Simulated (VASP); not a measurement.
# Which magnetic order does CaIrO3 take?, part 2 of 3

Wanted: the lowest of several collinear orders of CaIrO3. The start is a cell from a database of measured crystal structures.

VASP 6.6.1, plane waves and PAW; the level of theory is named at each step.

Still holding for the runs below: The magnetic state follows from one typed start and may not be the lowest.

So far: Starting point; Magnetic order, 10 atoms, start order ferro.

## Step 2: Magnetic order, 10 atoms, start order ferro (continued)

Level of this step: PBE, DFT+U (Ir d 2 eV), spin-polarised, from parallel moments; plane waves and PAW (Ca_sv, Ir, O) (VASP).

Valence density in the bc plane of the conventional cell at fractional x = 0.000, with atoms of Ca and Ir and O within 0.2 Å of it. It is the smooth field of the valence electrons, not physical close to the nuclei.

Values in e/Å³, 11 rows by 16 columns, each cell a mean:
```
1.6 0.9 0.2 0.1 0.4 4.4 5.2 0.7 0.2 0.7 1.0 0.3 0.1 0.1 0.6 1.8
1.0 1.3 0.4 0.1 0.2 1.0 1.2 0.2 0.1 0.1 0.2 1.1 1.5 0.3 0.2 0.5
2.7 6.1 1.4 0.1 0.1 0.1 0.1 0.0 0.0 0.1 0.5 4.2 5.2 1.1 0.1 0.2
1.3 2.3 0.6 0.1 0.1 0.5 0.6 0.1 0.1 0.1 0.2 1.9 2.5 0.5 0.1 0.4
1.3 0.7 0.1 0.1 0.4 3.9 4.6 0.6 0.2 0.4 0.5 0.2 0.1 0.1 0.5 1.5
2.2 1.1 0.2 0.1 0.3 2.4 2.8 0.5 0.4 2.9 4.5 0.7 0.1 0.1 0.8 2.0
1.2 0.6 0.1 0.2 0.3 0.3 0.2 0.1 0.3 2.4 3.8 0.6 0.1 0.1 0.5 0.9
0.4 0.1 0.4 2.9 3.6 0.7 0.1 0.0 0.1 0.2 0.3 0.1 0.1 0.5 3.1 2.7
0.4 0.1 0.5 3.7 4.6 0.9 0.1 0.0 0.0 0.1 0.2 0.1 0.1 0.6 4.3 3.6
0.8 0.4 0.2 0.6 0.7 0.2 0.1 0.1 0.2 1.6 2.4 0.5 0.1 0.1 0.6 0.9
2.1 1.1 0.2 0.1 0.2 1.4 1.7 0.4 0.4 3.5 5.6 0.8 0.1 0.1 0.7 1.8
```
Columns run along b (9.9 Å), rows up along c (7.3 Å), edges of the conventional cell, whose origin can differ from the input's. Atoms in or near the plane, at fractional coordinates: Ca at (0.75, 0.75), Ca at (0.25, 0.25), Ir at (0.00, 0.50), Ir at (0.00, 0.00), O at (0.08, 0.75), O at (0.92, 0.25), O at (0.37, 0.95), O at (0.63, 0.45), O at (0.63, 0.05), O at (0.37, 0.55).

The largest moment at the end is 0.64 μB, and the moments of the cell sum to 2.00 μB.

## Step 3: Magnetic order, 10 atoms, start order antiferro

This step: PBE, DFT+U (Ir d 2 eV), spin-polarised, from moments of both signs; plane waves and PAW (Ca_sv, Ir, O) (VASP 6.6.1).

File INCAR:

```
SYSTEM = CaIrO3
PREC = Normal
ENCUT = 480
EDIFF = 1E-06
NELM = 150
ISMEAR = -1
SIGMA = 0.02
LREAL = .FALSE.
ALGO = Normal
GGA = PE
NBANDS = 47
ISPIN = 2
MAGMOM = 0 0 1 -1 0 0 0 0 0 0
LDAU = .TRUE.
LDAUTYPE = 2
LDAUL = -1 2 -1
LDAUU = 0 2 0
LDAUJ = 0 0 0
LDAUPRINT = 1
LASPH = .TRUE.
LMAXMIX = 4
LORBIT = 11
LWAVE = .FALSE.
LCHARG = .TRUE.
KPAR = 4
AMIX = 0.2
BMIX = 1E-04
AMIX_MAG = 0.8
BMIX_MAG = 1E-04
```

File POSCAR:

```
CaIrO3
1.0
    1.5733000000     -4.9345000000      0.0000000000
    1.5733000000      4.9345000000      0.0000000000
    0.0000000000      0.0000000000      7.3019000000
Ca Ir O
2 2 6
Direct
    0.2498000000      0.7502000000      0.2500000000
    0.7502000000      0.2498000000      0.7500000000
    0.0000000000      0.0000000000      0.0000000000
    0.0000000000      0.0000000000      0.5000000000
    0.9244000000      0.0756000000      0.2500000000
    0.0756000000      0.9244000000      0.7500000000
    0.6276000000      0.3724000000      0.4495000000
    0.3724000000      0.6276000000      0.9495000000
    0.3724000000      0.6276000000      0.5505000000
    0.6276000000      0.3724000000      0.0505000000
```

File KPOINTS:

```
Automatic mesh
0
Gamma
8 8 4
0 0 0
```

The projector-augmented-wave data sets are Ca_sv, Ir and O (PBE family, release 64).

Command:

```sh
> mpirun -np 4 vasp_std
```

What it wrote:

```text
[... set-up lines as in an earlier step ...]
 entering main loop
       N       E                     dE             d eps       ncg     rms          rms(c)
DAV:   1     0.820189870458E+03    0.82019E+03   -0.35889E+04 11980   0.151E+03
DAV:   2     0.262375873780E+02   -0.79395E+03   -0.75843E+03 12279   0.460E+02
DAV:   3    -0.731273124795E+02   -0.99365E+02   -0.97526E+02 17469   0.155E+02
DAV:   4    -0.770357066328E+02   -0.39084E+01   -0.38787E+01 17872   0.307E+01
DAV:   5    -0.772369667390E+02   -0.20126E+00   -0.20108E+00 20099   0.547E+00    0.539E+01
DAV:   6    -0.647201257037E+02    0.12517E+02   -0.30084E+01 17864   0.335E+01    0.297E+01
DAV:   7    -0.645623609386E+02    0.15776E+00   -0.70917E+00 17548   0.158E+01    0.221E+01
DAV:   8    -0.645363778352E+02    0.25983E-01   -0.78313E-01 16089   0.725E+00    0.119E+01
DAV:   9    -0.645979006365E+02   -0.61523E-01   -0.15776E-01 16720   0.369E+00    0.540E+00
DAV:  10    -0.645963834692E+02    0.15172E-02   -0.96068E-02 16546   0.266E+00    0.962E-01
DAV:  11    -0.645980817414E+02   -0.16983E-02   -0.15426E-02 14824   0.684E-01    0.520E-01
DAV:  12    -0.645992103510E+02   -0.11286E-02   -0.20055E-03 15282   0.277E-01    0.431E-01
DAV:  13    -0.645994363074E+02   -0.22596E-03   -0.12938E-03 16752   0.250E-01    0.195E-01
DAV:  14    -0.645995285900E+02   -0.92283E-04   -0.47284E-04 14072   0.119E-01    0.924E-02
DAV:  15    -0.645995395607E+02   -0.10971E-04   -0.14781E-04 15720   0.758E-02    0.467E-02
DAV:  16    -0.645995408563E+02   -0.12957E-05   -0.85831E-05 15984   0.560E-02    0.392E-02
DAV:  17    -0.645995386979E+02    0.21584E-05   -0.11602E-05 15776   0.264E-02    0.269E-02
DAV:  18    -0.645995383070E+02    0.39096E-06   -0.27506E-06 10131   0.115E-02
   1 F= -.64599538E+02 E0= -.64597799E+02  d E =-.347829E-02  mag=     0.0000
```

Run time: 70 s. Hardware: 4 MPI ranks of Intel Xeon 6975P-C (Granite Rapids), shared host; peak memory 2 GiB.

From OUTCAR (step 3):

```text
 Found     63 irreducible k-points:

   NELECT =      74.0000    total number of electrons

atom =   3  type =  2  l = 2

 onsite density matrix

spin component  1

  0.5125  0.0000  0.0000  0.1257  0.0000
  0.0000  0.8283 -0.1780  0.0000  0.0207
  0.0000 -0.1780  0.6386  0.0000  0.0491
  0.1257  0.0000  0.0000  0.8862  0.0000
  0.0000  0.0207  0.0491  0.0000  0.9274

spin component  2

  0.4527  0.0000  0.0000 -0.0125  0.0000
  0.0000  0.7969 -0.1646  0.0000  0.0285
  0.0000 -0.1646  0.6109  0.0000  0.0384
 -0.0125  0.0000  0.0000  0.4391  0.0000
  0.0000  0.0285  0.0384  0.0000  0.9205

 occupancies and eigenvectors

  o =  0.4317  v =  0.0000  0.0000  0.0000  0.0000  0.0000 -0.5105  0.0000  0.0000 -0.8599  0.0000      0.0000  0.0000  0.0000  0.0000  0.0000  0.0000  0.0000  0.0000  0.0000  0.0000
  o =  0.4602  v =  0.0000  0.0000  0.0000  0.0000  0.0000 -0.8599  0.0000  0.0000  0.5105  0.0000      0.0000  0.0000  0.0000  0.0000  0.0000  0.0000  0.0000  0.0000  0.0000  0.0000
  o =  0.4741  v = -0.9565  0.0000  0.0000  0.2919  0.0000  0.0000  0.0000  0.0000  0.0000  0.0000      0.0000  0.0000  0.0000  0.0000  0.0000  0.0000  0.0000  0.0000  0.0000  0.0000
  o =  0.5093  v =  0.0000  0.0000  0.0000  0.0000  0.0000  0.0000  0.5021  0.8572  0.0000 -0.1148      0.0000  0.0000  0.0000  0.0000  0.0000  0.0000  0.0000  0.0000  0.0000  0.0000
  o =  0.5248  v =  0.0000  0.5084  0.8513  0.0000 -0.1300  0.0000  0.0000  0.0000  0.0000  0.0000      0.0000  0.0000  0.0000  0.0000  0.0000  0.0000  0.0000  0.0000  0.0000  0.0000
  o =  0.8921  v =  0.0000  0.0000  0.0000  0.0000  0.0000  0.0000  0.8437 -0.5146  0.0000 -0.1526      0.0000  0.0000  0.0000  0.0000  0.0000  0.0000  0.0000  0.0000  0.0000  0.0000
  o =  0.9246  v = -0.2919  0.0000  0.0000 -0.9565  0.0000  0.0000  0.0000  0.0000  0.0000  0.0000      0.0000  0.0000  0.0000  0.0000  0.0000  0.0000  0.0000  0.0000  0.0000  0.0000
  o =  0.9268  v =  0.0000  0.0000  0.0000  0.0000  0.0000  0.0000  0.1899  0.0203  0.0000  0.9816      0.0000  0.0000  0.0000  0.0000  0.0000  0.0000  0.0000  0.0000  0.0000  0.0000
  o =  0.9273  v =  0.0000 -0.6391  0.2718  0.0000 -0.7195  0.0000  0.0000  0.0000  0.0000  0.0000      0.0000  0.0000  0.0000  0.0000  0.0000  0.0000  0.0000  0.0000  0.0000  0.0000
  o =  0.9422  v =  0.0000 -0.5772  0.4488  0.0000  0.6822  0.0000  0.0000  0.0000  0.0000  0.0000      0.0000  0.0000  0.0000  0.0000  0.0000  0.0000  0.0000  0.0000  0.0000  0.0000

atom =   4  type =  2  l = 2

 onsite density matrix

spin component  1

  0.4527  0.0000  0.0000  0.0125  0.0000
  0.0000  0.7969  0.1646  0.0000 -0.0285
  0.0000  0.1646  0.6109  0.0000  0.0384
  0.0125  0.0000  0.0000  0.4391  0.0000
  0.0000 -0.0285  0.0384  0.0000  0.9205

spin component  2

  0.5125  0.0000  0.0000 -0.1257  0.0000
  0.0000  0.8283  0.1780  0.0000 -0.0207
  0.0000  0.1780  0.6386  0.0000  0.0491
 -0.1257  0.0000  0.0000  0.8862  0.0000
  0.0000 -0.0207  0.0491  0.0000  0.9274

 occupancies and eigenvectors

  o =  0.4317  v = -0.5105  0.0000  0.0000  0.8599  0.0000  0.0000  0.0000  0.0000  0.0000  0.0000      0.0000  0.0000  0.0000  0.0000  0.0000  0.0000  0.0000  0.0000  0.0000  0.0000
  o =  0.4602  v = -0.8599  0.0000  0.0000 -0.5105  0.0000  0.0000  0.0000  0.0000  0.0000  0.0000      0.0000  0.0000  0.0000  0.0000  0.0000  0.0000  0.0000  0.0000  0.0000  0.0000
  o =  0.4741  v =  0.0000  0.0000  0.0000  0.0000  0.0000 -0.9565  0.0000  0.0000 -0.2919  0.0000      0.0000  0.0000  0.0000  0.0000  0.0000  0.0000  0.0000  0.0000  0.0000  0.0000
  o =  0.5093  v =  0.0000 -0.5021  0.8572  0.0000 -0.1148  0.0000  0.0000  0.0000  0.0000  0.0000      0.0000  0.0000  0.0000  0.0000  0.0000  0.0000  0.0000  0.0000  0.0000  0.0000
  o =  0.5248  v =  0.0000  0.0000  0.0000  0.0000  0.0000  0.0000 -0.5084  0.8513  0.0000 -0.1300      0.0000  0.0000  0.0000  0.0000  0.0000  0.0000  0.0000  0.0000  0.0000  0.0000
  o =  0.8921  v =  0.0000 -0.8437 -0.5146  0.0000 -0.1526  0.0000  0.0000  0.0000  0.0000  0.0000      0.0000  0.0000  0.0000  0.0000  0.0000  0.0000  0.0000  0.0000  0.0000  0.0000
  o =  0.9246  v =  0.0000  0.0000  0.0000  0.0000  0.0000 -0.2919  0.0000  0.0000  0.9565  0.0000      0.0000  0.0000  0.0000  0.0000  0.0000  0.0000  0.0000  0.0000  0.0000  0.0000
  o =  0.9268  v =  0.0000 -0.1899  0.0203  0.0000  0.9816  0.0000  0.0000  0.0000  0.0000  0.0000      0.0000  0.0000  0.0000  0.0000  0.0000  0.0000  0.0000  0.0000  0.0000  0.0000
  o =  0.9273  v =  0.0000  0.0000  0.0000  0.0000  0.0000  0.0000  0.6391  0.2718  0.0000 -0.7195      0.0000  0.0000  0.0000  0.0000  0.0000  0.0000  0.0000  0.0000  0.0000  0.0000
  o =  0.9422  v =  0.0000  0.0000  0.0000  0.0000  0.0000  0.0000  0.5772  0.4488  0.0000  0.6822      0.0000  0.0000  0.0000  0.0000  0.0000  0.0000  0.0000  0.0000  0.0000  0.0000

 E-fermi :   5.3474

 spin component 1
 k-point     1 :       0.0000    0.0000    0.0000
  band No.  band energies     occupation
    ...
     33       3.3975      1.00000
     34       3.5160      1.00000
     35       3.7209      1.00000
     36       4.8930      1.00000
     37       5.1819      0.99974
     38       5.7610      0.00000
     39       8.0522      0.00000
     40       8.5126      0.00000
     41       8.8898      0.00000
     42       9.1134      0.00000
    ...

 k-point     2 :       0.1250    0.0000    0.0000
  band No.  band energies     occupation
    ...
     33       4.0273      1.00000
     34       4.0542      1.00000
     35       4.2469      1.00000
     36       4.7462      1.00000
     37       5.0188      1.00000
     38       5.7659      0.00000
     39       8.0352      0.00000
     40       8.3316      0.00000
     41       8.6324      0.00000
     42       9.2046      0.00000
    ...

 k-point     3 :       0.2500    0.0000    0.0000
  band No.  band energies     occupation
    ...
     33       4.2407      1.00000
     34       4.3144      1.00000
     35       4.5210      1.00000
     36       4.5530      1.00000
     37       4.6328      1.00000
     38       5.8510      0.00000
     39       8.0173      0.00000
     40       8.1267      0.00000
     41       8.3364      0.00000
     42       9.4841      0.00000
    ...

 k-point     4 :       0.3750    0.0000    0.0000
  band No.  band energies     occupation
    ...
     33       3.6358      1.00000
     34       3.9521      1.00000
     35       4.0457      1.00000
     36       4.1784      1.00000
     37       4.8874      1.00000
     38       6.0368      0.00000
     39       7.9617      0.00000
     40       8.0823      0.00000
     41       8.2597      0.00000
     42       9.8835      0.00000
    ...

  Total        5.0704437      2.8177063      2.5677133      0.0000000      0.0000000      0.0000000
  in kB       71.6532634     39.8185767     36.2857860      0.0000000      0.0000000      0.0000000
  external PRESSURE =      49.2525421 kB  Pullay stress =       0.0000000 kB

 POSITION                                       TOTAL-FORCE (eV/Angst)
 -----------------------------------------------------------------------------------
      1.57330      2.46922      1.82547         0.000000      0.163115      0.000000
      1.57330     -2.46922      5.47642         0.000000     -0.163115      0.000000
      0.00000      0.00000      0.00000         0.000000      0.000000      0.000000
      0.00000      0.00000      3.65095         0.000000      0.000000      0.000000
      1.57330     -4.18840      1.82547         0.000000      0.184457      0.000000
      1.57330      4.18840      5.47642         0.000000     -0.184457      0.000000
      1.57330     -1.25928      3.28220         0.000000     -0.100775      0.036479
      1.57330      1.25928      6.93315         0.000000      0.100775      0.036479
      1.57330      1.25928      4.01970         0.000000      0.100775     -0.036479
      1.57330     -1.25928      0.36875         0.000000     -0.100775     -0.036479
 -----------------------------------------------------------------------------------
    total drift:                                0.000000     -0.000000      0.000000

  FREE ENERGIE OF THE ION-ELECTRON SYSTEM (eV)
  ---------------------------------------------------
  free  energy   TOTEN  =       -64.5995383070 eV

  energy  without entropy=      -64.5960600167  energy(sigma->0) =      -64.59779916

 total charge
# of ion       s       p       d       tot
------------------------------------------
    1        2.030   5.872   0.282   8.185
    2        2.030   5.872   0.282   8.185
    3        0.620   0.799   6.949   8.368
    4        0.620   0.799   6.949   8.368
    5        1.564   3.473   0.000   5.037
    6        1.564   3.473   0.000   5.037
    7        1.562   3.441   0.000   5.003
    8        1.562   3.441   0.000   5.003
    9        1.562   3.441   0.000   5.003
   10        1.562   3.441   0.000   5.003
--------------------------------------------------
tot         14.675  34.051  14.463  63.189

 magnetization (x)
# of ion       s       p       d       tot
------------------------------------------
    1        0.000   0.000   0.000   0.000
    2        0.000   0.000   0.000   0.000
    3        0.004   0.004   0.571   0.579
    4       -0.004  -0.004  -0.571  -0.579
    5        0.000   0.000   0.000   0.000
    6        0.000   0.000   0.000   0.000
    7       -0.001  -0.055   0.000  -0.056
    8        0.001   0.055   0.000   0.056
    9       -0.001  -0.055   0.000  -0.056
   10        0.001   0.055   0.000   0.056
--------------------------------------------------
tot          0.000   0.000   0.000   0.000

[... 9 parts as in an earlier step ...]

[... 4 further parts left out ...]
```

Numbers from this step:

```yaml
free_energy_toten: -64.5995 eV
energy_at_zero_smearing: -64.5978 eV
fermi_energy: 5.347 eV
```

Spin moment in the PAW sphere by atom:

```csv
atom,spin moment in the PAW sphere (μB)
Ca1,0.000
Ca2,0.000
Ir3,0.579
Ir4,-0.579
O5,0.000
O6,0.000
O7,-0.056
O8,0.056
O9,-0.056
O10,0.056
```

Force by atom:

```csv
atom,x (eV/Å),y (eV/Å),z (eV/Å),size
Ca1,0.000,0.163,0.000,0.163
Ca2,0.000,-0.163,0.000,0.163
Ir3,0.000,0.000,0.000,0.000
Ir4,0.000,0.000,0.000,0.000
O5,0.000,0.184,0.000,0.184
O6,0.000,-0.184,0.000,0.184
O7,0.000,-0.101,0.036,0.107
O8,0.000,0.101,0.036,0.107
O9,0.000,0.101,-0.036,0.107
O10,0.000,-0.101,-0.036,0.107
```

Spin density in the bc plane of the conventional cell at fractional x = 0.000, with atoms of Ca and Ir and O within 0.2 Å of it.

Ten even steps from '_' (-0.24 e/Å³) to '@' (0.25 e/Å³), each cell a mean:
```
__::==============--::============----================..
--==================::::==============================--
====================----================================
==++====================================================
==++====================================================
======++============++==================================
==================++++++================================
++++==============++##**++==========================++++
%%**++============++##**==========++++++============++**
@@##++==========++**%%++========++**##++++==========++%%
@@**============++++**++==========**##++==========++++%%
**++==============++++==========++##**==============++**
++++============================++**++++================
================================++++++==================
========================================================
====================================================++++
========================================================
==================================::--==================
..================================::--================::
__--==============--::============::..==============--__
```
Columns run along b (9.9 Å), rows up along c (7.3 Å), edges of the conventional cell, whose origin can differ from the input's. Atoms in or near the plane, at fractional coordinates: Ca at (0.75, 0.75), Ca at (0.25, 0.25), Ir at (0.00, 0.50), Ir at (0.00, 0.00), O at (0.08, 0.75), O at (0.92, 0.25), O at (0.37, 0.95), O at (0.63, 0.45), O at (0.63, 0.05), O at (0.37, 0.55).

Valence density in the bc plane of the conventional cell at fractional x = 0.000, with atoms of Ca and Ir and O within 0.2 Å of it. It is the smooth field of the valence electrons, not physical close to the nuclei.

Ten even steps from '0' (0.0 e/Å³) to '9' (7.3 e/Å³), each cell a mean:
```
2210000015972000121000000122
1100000014851000000000000012
0110000001210000000011000000
1342000000000000000145300000
2795100000000000000378510000
1574100000000000000267410000
1221000000100000000123100000
1100000002431000000000000001
2110000015972000000000000012
3210000014851000243100000123
3210000001210001498200000122
1100000000000000376200000011
0000001100000000122000000011
0000014530000000000000001342
0000037851000000000000003894
0000026741000000000000002673
0000012310000000000000000221
1100000000000000244100000011
2210000000000001498200000011
3210000002431000376200000123
```
Columns run along b (9.9 Å), rows up along c (7.3 Å), edges of the conventional cell, whose origin can differ from the input's. Atoms in or near the plane, at fractional coordinates: Ca at (0.75, 0.75), Ca at (0.25, 0.25), Ir at (0.00, 0.50), Ir at (0.00, 0.00), O at (0.08, 0.75), O at (0.92, 0.25), O at (0.37, 0.95), O at (0.63, 0.45), O at (0.63, 0.05), O at (0.37, 0.55).

The largest moment at the end is 0.58 μB, and the moments of the cell sum to 0.00 μB.

[end of part 2 of 3]

[Lines on the potential files, build, host, timing and source positions are cut from VASP's logs without a mark.]

[Logs are printed without paths, hosts, clocks, repeated set-up lines and the standing remarks that a program may print on its own settings, such as how far it seeks lower states.]

[Hosts, paths, dates, database ids (printed as entryN), source tags and the programs' standing remarks are cut or masked in the printed files.]

[Runs that stopped without an error message from VASP are left out.]

[In band tables of VASP the shares of atoms and orbitals are scaled to a sum of 1 inside the atoms' spheres.]
